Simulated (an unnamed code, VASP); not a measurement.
## Cross-check of GeS between VASP and the unnamed code

One calculation is typed for both programs; each brings its own data sets. How far apart do they land? Of the first pair: The structure shown is the start of the unnamed-code relaxation below; VASP solves that cell, so the two are compared at the walk's first step.

Program: the unnamed code. Level of theory: plane waves, with VASP 6.6.1 beside it; PBE with D3(BJ). Results are calculated unless marked as measured.

## (1) Set-up

The structure is orthorhombic, space group Pnma (No. 62). The conventional cell has a = 10.551 Å, b = 3.645 Å, c = 4.356 Å, α = 90.00°, β = 90.00°, γ = 90.00°. Nearest to S lie 3 Ge at 2.44 to 2.45 Å. Ge has 3 S at 2.44 to 2.45 Å nearest. Farther neighbours and most contacts between anions are not listed.

## (2) the unnamed code: relaxation, PBE with D3(BJ)

The unnamed code runs on its PAW soft_1 files.

The two programs are compared at the cell with which this relaxation starts, whose forces are those of its first step.

Contents of input.yaml:

```yaml
crystal:
  lattice:
    - [10.5505928863, 0.0, 0.0]
    - [0.0, 3.6448239344, 0.0]
    - [0.0, 0.0, 4.3555714409]
  atoms:
    - { symbol: S, position: [0.8493789222, 0.25, 0.4947900241] }
    - { symbol: S, position: [0.6506210778, 0.75, -0.0052099759] }
    - { symbol: S, position: [0.3493789222, 0.25, 1.0052099759] }
    - { symbol: S, position: [0.1506210778, 0.75, 0.5052099759] }
    - { symbol: Ge, position: [0.124441783, 0.25, 0.1351037769] }
    - { symbol: Ge, position: [0.375558217, 0.75, 0.6351037769] }
    - { symbol: Ge, position: [0.624441783, 0.25, 0.3648962231] }
    - { symbol: Ge, position: [0.875558217, 0.75, 0.8648962231] }
kpoints:
  mp_grid: { grid: [6, 12, 12] }
hamiltonian:
  xc: pbe
  dispersion: d3bj
  pseudopotentials: { kind: paw, paw: { folder: soft_1 } }
scf:
  occupations: { method: gaussian, width: 0.02 }
output:
  forces: true
  stress: true
  eigenvalues: true
relax:
  adjacent_minimum: "off"
  f_tol: 0.001
  max_steps: 60
  cell: { stress_tol: 0.01, fix: [a, b, gamma] }
```

Started as:

```console
$ dft run input.yaml --threads 8 --pin off --max-ram 16384MiB --backend cpu --events-out ev --progress --plain --runs-dir out
```

Numbers of over 12 decimals in the logs are rounded to 6 here.

The log of the run:

```text
Engine: dft, aarch64-unknown-linux-gnu
Pseudopotentials: kind: paw
Pseudopotential: S, paw, valence charge 6, recommended cutoff 420 eV (normal), soft_1/S.paw
Pseudopotential: Ge, paw, valence charge 14, recommended cutoff 420 eV (normal), soft_1/Ge.paw
Functional definition: PBE
  parameter kappa = 0.804
  parameter beta = 0.066725
  exchange = pbe_x(kappa = kappa, mu = beta*pi^2/3)
  correlation = pbe_c(beta = beta)
Crystal: 8 atoms, lattice volume = 167.494 Å³
Basis set: ecut = 420 eV, 3265 PW (Γ), exchange–correlation on 144×50×60 points (8 copies of the dense FFT grid, shifted against one another)
Bands: 48, of which v1, the nominal top of the filled ones, is band 40 counted from 1 (39 counted from 0)
Symmetry: 8 space group operations
Space group: Pnma (ITA 62), of the structure as read, at distance tolerance 5.5e-5 Å
k-points: 196 of 864
Non-local potential: S, projectors of the file, l = 0: 2, l = 1: 2, l = 2: 1
Non-local potential: Ge, projectors of the file, l = 0: 2, l = 1: 2, l = 2: 3, l = 3: 1
PAW form: soft (Blöchl's): semilocal exchange-correlation on the pseudo side does not see the compensation charge
PAW one-centre angular grid: S, 110 points (default); XC on 64 Gauss nodes
PAW one-centre angular grid: Ge, 590 points (default); XC on 64 Gauss nodes
Initial density: superposition of atomic densities (chi_scale 0.1, normalization cell, long waves kept (reshape's long-wave potential 0.02 eV rms))
Initial wavefunctions: pseudopotential atomic-orbital guess
Functional: x = pbe(κ = 0.804, μ = 0.219515), c = pbe(β = 0.066725)
SCF iter   1: F=—  HF=-20793.194210 eV  |F-HF|=—  |Δ(HF+E_count)|=         —  Δρ=2.96e-2  dr2=1.20e0  ethr=3.10e-3  ⟨swp⟩=6.9  Hψ=38528  notcnv=0
preconditioner: auto → Resta (q_TF=auto, 2.412 Å⁻¹)  ε∞=2.9  [insulator: Δε(μ)=1.303 eV  Ē_g=18.494 eV  σ=0.020 eV  W_gap=1.00  n_scr=44 (ndim 8)  ℏωp=25.7 eV  f_vac=0.000  D(μ)=0.00/eV (n_scr^D=0)  ε∞_Penn≈2.9]
SCF iter   2: F=—  HF=-20792.973804 eV  |F-HF|=—  |Δ(HF+E_count)|=   2.20e-1  Δρ=1.55e-2  dr2=3.13e-1  ethr=1.50e-3  ⟨swp⟩=2.0  Hψ=11962  notcnv=0  defer=582
SCF iter   3: F=—  HF=-20792.942687 eV  |F-HF|=—  |Δ(HF+E_count)|=   3.11e-2  Δρ=2.65e-3  dr2=1.04e-2  ethr=3.91e-4  ⟨swp⟩=3.1  Hψ=17687  notcnv=0  defer=582
SCF iter   4: F=—  HF=-20792.939831 eV  |F-HF|=—  |Δ(HF+E_count)|=   2.86e-3  Δρ=1.06e-3  dr2=1.65e-3  ethr=1.30e-5  ⟨swp⟩=2.0  Hψ=17656  notcnv=0  defer=582
SCF iter   5: F=—  HF=-20792.940450 eV  |F-HF|=—  |Δ(HF+E_count)|=   6.19e-4  Δρ=3.28e-4  dr2=1.78e-4  ethr=2.06e-6  ⟨swp⟩=2.0  Hψ=16670  notcnv=0  defer=582
SCF iter   6: F=—  HF=-20792.940565 eV  |F-HF|=—  |Δ(HF+E_count)|=   1.15e-4  Δρ=1.23e-4  dr2=2.13e-5  ethr=2.23e-7  ⟨swp⟩=3.0  Hψ=16676  notcnv=0  defer=582
SCF iter   7: F=—  HF=-20792.940806 eV  |F-HF|=—  |Δ(HF+E_count)|=   2.40e-4  Δρ=2.85e-5  dr2=1.61e-6  ethr=2.67e-8  ⟨swp⟩=2.0  Hψ=13328  notcnv=0  defer=582
SCF iter   8: F=-20792.940807 eV  HF=-20792.940807 eV  |F-HF|=6.94e-8  |Δ(HF+E_count)|=   1.34e-6  Δρ=7.00e-6  dr2=6.53e-8  ethr=1.25e-10  ⟨swp⟩=10.5  Hψ=48099  notcnv=0
[...]
Initial wavefunctions: pseudopotential atomic-orbital guess (no wavefunctions were taken with the density)
iter 1 solved again at ethr=5.34e-7 eV; its pass at ethr=3.10e-3 eV (dr2=4.27e-4 eV) is discarded
SCF iter   1: F=—  HF=-20792.952841 eV  |F-HF|=—  |Δ(HF+E_count)|=         —  Δρ=6.05e-5  dr2=2.06e-7  ethr=5.34e-7  ⟨swp⟩=3.5  Hψ=63021  notcnv=0
eigensolver tolerance schedule: the retry pair's looser diagonalisation over-reported the residual by 2069.07 of it (diagonalisation noise at 0.55 of the residual, at the tolerance the schedule requests for it); recorded, not acted on — ethr = c·dr2/N_el stays at c = 1.0e-1
preconditioner: auto → Resta (q_TF=auto, 2.406 Å⁻¹)  ε∞=3.0  [insulator: Δε(μ)=1.275 eV  Ē_g=18.139 eV  σ=0.020 eV  W_gap=1.00  n_scr=44 (ndim 8)  ℏωp=25.5 eV  f_vac=0.000  D(μ)=0.00/eV (n_scr^D=0)  ε∞_Penn≈3.0]
SCF iter   2: F=—  HF=-20792.953065 eV  |F-HF|=—  |Δ(HF+E_count)|=   2.24e-4  Δρ=3.08e-5  dr2=7.12e-8  ethr=2.58e-10  ⟨swp⟩=3.2  Hψ=19933  notcnv=0
SCF iter   3: F=—  HF=-20792.953084 eV  |F-HF|=—  |Δ(HF+E_count)|=   1.91e-5  Δρ=7.38e-6  dr2=5.50e-9  ethr=8.90e-11  ⟨swp⟩=3.0  Hψ=17248  notcnv=0
SCF iter   4: F=—  HF=-20792.953085 eV  |F-HF|=—  |Δ(HF+E_count)|=   1.13e-6  Δρ=5.45e-7  dr2=3.09e-10  ethr=6.87e-12  ⟨swp⟩=2.0  Hψ=17248  notcnv=0
SCF iter   5: F=—  HF=-20792.953085 eV  |F-HF|=—  |Δ(HF+E_count)|=  7.86e-10  Δρ=9.41e-8  dr2=1.51e-11  ethr=1.00e-12  ⟨swp⟩=2.0  Hψ=12111  notcnv=0
SCF iter   6: F=-20792.953085 eV  HF=-20792.953085 eV  |F-HF|=7.28e-12  |Δ(HF+E_count)|=  7.28e-12  Δρ=3.49e-8  dr2=2.07e-12  ethr=1.00e-12  ⟨swp⟩=6.0  Hψ=40390  notcnv=0
WARN: dispersion: an atom stands within reach of a switch of its C6 between two reference coordination numbers of its element: through that C6 alone, e_disp changes by 0.025 eV or more while the distances to its neighbours run over a stretch of 0.05 Å that contains this geometry (sites counted from 0 in the run's list of atoms or, in a supercell that it derives, in that cell's: here a list of 8) — site 4 (Ge): coordination number 3.327 (about 3.13 to 3.52 with every neighbour 0.05 Å farther or nearer), switch near 3.408 between the references 2.919 (weight 0.65) and 3.897 (weight 0.35), e_disp changing by some 0.03 eV; [rest of the remark cut]
SCF 7 converged in 6 iterations: F = -20792.953085 eV  dr2 = 2.07e-12
relax step   7: F+E_penalty+E_count = -20792.95308528 eV  Δ(F+E_penalty+E_count) = -4.303e-4 eV  max|allowed force component| = 7.288e-4 eV/Å  Δτ_max = 0.0000 Å  P = +0.502 GPa  Ω = 170.058 Å³  fix = [a, b, gamma]  reactions: a +0.840, b +0.662 GPa  stress off target by 4.55e-3 GPa on what of the cell is left free  SCF on the basis re-selected at this cell (its energy is not comparable with the rows above)  (6 SCF iters)
basis re-selected at this cell: Δ(F+E_penalty+E_count) = -4.303e-4 eV, ΔP = +0.001 GPa vs the last step (what re-selecting the basis moved, of the pressure what is left beyond the Pulay correction that the steps carried, after the strain that the cell walked since its last selection, with what the two solves' SCF thresholds leave and, on support functions, any second-order correction that the steps lacked; it is no m [...]
SCF converged after 6 iterations
Free energy (F): -20792.953085 eV
Harris-Foulkes:  -20792.953085 eV  (|F-HF|=7.28e-12)
Internal energy: -20792.953085 eV  (E = F + TS)
E sigma→0 (E₀):  -20792.953085 eV
Fermi energy:    7.692235 eV
--- Per-component energies (eV) ---
  E_band       = -632.743925
  E_kinetic    = 784.512873
  E_local      = -9528.408628  (includes V_loc(G=0)·N_el)
  E_nonlocal   = 989.606646
  E_hartree    = 4435.921171
  E_xc         = -642.378666
  E_vxc        = -589.942853  (∫ρ·V_xc dr)
  E_paw        = -10462.679023  (= ΣΔE_a)
  E_vpaw       = -1160.354406  (= ΣTr[D̂ρ^β])
  E_aug_tail   = 0.000072  (compensation charges beyond the density's cutoff)
  E_ewald      = -6366.910398
  E_disp       = -2.617133  (pairwise vdW)
  E_smearing   = -0.000000  (= −TS)
  E_closure    = 0.000000  (closes the sum)
  Σ components = -20792.953085   (vs F -20792.953085, Δ=0.00e0)
--- Forces (eV/Å), atoms counted from 1 ---
  atom   1  S      0.00072881    -0.00000000     0.00003126
  atom   2  S     -0.00072881    -0.00000000     0.00003126
  atom   3  S      0.00072881     0.00000000    -0.00003126
  atom   4  S     -0.00072881     0.00000000    -0.00003126
  atom   5  Ge    -0.00005202    -0.00000000    -0.00015669
  atom   6  Ge     0.00005202    -0.00000000    -0.00015669
  atom   7  Ge    -0.00005202     0.00000000     0.00015669
  atom   8  Ge     0.00005202     0.00000000     0.00015669
  max |Σ_I F_I| component: 8.67e-19 eV/Å
--- Stress (GPa, compression-positive) ---
        0.840255       0.000000      -0.000000
        0.000000       0.661660      -0.000000
       -0.000000      -0.000000       0.004546
  P = ⅓ Tr σ = 0.5022 GPa (5.022 kbar)
--- Band table (eV; the first three rows and the last of 196) ---
  k-point 0: bands = [... 36 lower, 5.5543, 6.2186, 6.3471, 7.0549, 8.3900, 9.7630, 9.9377, 10.0903, ... 4 higher]
  k-point 1: bands = [... 36 lower, 5.5456, 6.0834, 6.4512, 7.0448, 8.4007, 9.8425, 9.8921, 9.9639, ... 4 higher]
  k-point 2: bands = [... 36 lower, 5.5150, 5.7703, 6.7206, 6.9756, 8.4958, 9.4594, 9.9278, 9.9716, ... 4 higher]
  k-point 195: bands = [... 36 lower, 5.7403, 5.7403, 5.7403, 5.7403, 10.0044, 10.0044, 10.0044, 10.0044, ... 4 higher]
--- Relaxed structure (6 steps of the walk, 6 accepted, 1 SCFs on fresh bases) ---
  F+E_penalty+E_count = -20792.95308528 eV   max|allowed force component| = 7.288e-4 eV/Å   (the final SCF, on the basis selected at the relaxed cell)
  cell:  # Å, volume = 170.0580 Å³
    - [10.5505928863, 0.0, 0.0]
    - [0.0, 3.6448239344, 0.0]
    - [0.0, 0.0, 4.422253]
  atoms:
    - { symbol: S, position: [0.849801, 0.250000, 0.494466] }
    - { symbol: S, position: [0.650199, 0.750000, -0.00553366] }
    - { symbol: S, position: [0.349801, 0.250000, 1.005534] }
    - { symbol: S, position: [0.150199, 0.750000, 0.505534] }
    - { symbol: Ge, position: [0.123135, 0.250000, 0.140016] }
    - { symbol: Ge, position: [0.376865, 0.750000, 0.640016] }
    - { symbol: Ge, position: [0.623135, 0.250000, 0.359984] }
    - { symbol: Ge, position: [0.876865, 0.750000, 0.859984] }
```

Wall time 77 s (8 threads of Arm Neoverse V2, shared host); peak memory 1.4 GiB.

## (3) VASP: single point, PBE with D3(BJ), start cell, pair 1

The same cell, functional, mesh and smearing now go to VASP, with its own data sets.

Lines of VASP's logs that name or quote its potential files are left out.

Contents of INCAR:

```
SYSTEM = GeS
PREC = Accurate
ENCUT = 410
EDIFF = 1E-06
NELM = 120
ISMEAR = 0
SIGMA = 0.02
LREAL = .FALSE.
ALGO = Normal
GGA = PE
IVDW = 12
NBANDS = 49
LORBIT = 11
LWAVE = .FALSE.
LCHARG = .FALSE.
ISIF = 2
LASPH = .TRUE.
GGA_COMPAT = .FALSE.
EFERMI = MIDGAP
KPAR = 2
```

Contents of POSCAR:

```
GeS
1.0
   10.5505930000      0.0000000000      0.0000000000
    0.0000000000      3.6448240000      0.0000000000
    0.0000000000      0.0000000000      4.3555710000
S Ge
4 4
Direct
    0.8493788927      0.2500000000      0.4947900057
    0.6506210599      0.7500000000      0.9947901205
    0.3493789401      0.2500000000      0.0052101091
    0.1506211073      0.7500000000      0.5052099943
    0.1244418205      0.2500000000      0.1351037556
    0.3755582269      0.7500000000      0.6351038704
    0.6244417731      0.2500000000      0.3648963592
    0.8755581795      0.7500000000      0.8648962444
```

Contents of KPOINTS:

```
Automatic mesh
0
Gamma
6 12 12
0 0 0
```

PAW data sets: S and Ge_d (PBE family, release 64).

Started as:

```console
$ mpirun -np 2 vasp_std
```

The log of the run:

```text
[banner, memory and clock lines left out]
running    2 mpi-ranks, on    1 nodes
 distrk:  each k-point on    1 cores,    2 groups
 distr:  one band on    1 cores,    1 groups

 POSCAR found type information on POSCAR S Ge
 POSCAR found :  2 types and       8 ions
 LDA part: xc-table for (Slater+PW92), standard interpolation
 POSCAR, INCAR and KPOINTS ok, starting setup
 FFT: planning ... GRIDC
 FFT: planning ... GRID_SOFT
 FFT: planning ... GRID
 WAVECAR not read
 entering main loop
       N       E                     dE             d eps       ncg     rms          rms(c)
DAV:   1     0.852630236702E+03    0.85263E+03   -0.32217E+04 24230   0.321E+03
DAV:   2     0.131979254373E+03   -0.72065E+03   -0.69029E+03 19208   0.883E+02
DAV:   3    -0.248081047581E+02   -0.15679E+03   -0.15012E+03 22717   0.215E+02
DAV:   4    -0.369595197969E+02   -0.12151E+02   -0.11984E+02 23121   0.673E+01
DAV:   5    -0.373816777990E+02   -0.42216E+00   -0.42090E+00 23063   0.127E+01    0.132E+01
DAV:   6    -0.366213496438E+02    0.76033E+00   -0.16315E+00 27483   0.658E+00    0.862E+00
DAV:   7    -0.366207954384E+02    0.55421E-03   -0.65037E-01 24896   0.289E+00    0.193E+00
DAV:   8    -0.366109113651E+02    0.98841E-02   -0.76737E-02 26495   0.192E+00    0.400E-01
DAV:   9    -0.366113822165E+02   -0.47085E-03   -0.99111E-03 22749   0.621E-01    0.152E-01
DAV:  10    -0.366114876908E+02   -0.10547E-03   -0.86982E-04 25089   0.148E-01    0.706E-02
DAV:  11    -0.366115476646E+02   -0.59974E-04   -0.97627E-05 26098   0.664E-02    0.227E-02
DAV:  12    -0.366115478829E+02   -0.21827E-06   -0.26759E-05 21106   0.241E-02    0.948E-03
DAV:  13    -0.366115496807E+02   -0.17978E-05   -0.79034E-06 19955   0.195E-02    0.391E-03
DAV:  14    -0.366115496423E+02    0.38352E-07   -0.11441E-06 13925   0.848E-03
   1 F= -.39234985E+02 E0= -.39234985E+02  d E =0.000000E+00
```

(Part 1 of 2 ends here.)

[Lines on the potential files, build, host, timing and source positions are cut from VASP's logs without a mark.]

[Logs are printed without paths, hosts, clocks, repeated set-up lines and the standing remarks that a program may print on its own settings, such as how far it seeks lower states.]

[Hosts, paths, dates, database ids (printed as entryN), source tags and the programs' standing remarks are cut or masked in the printed files.]

[VASP runs that did not converge can be left out without a line of their own.]
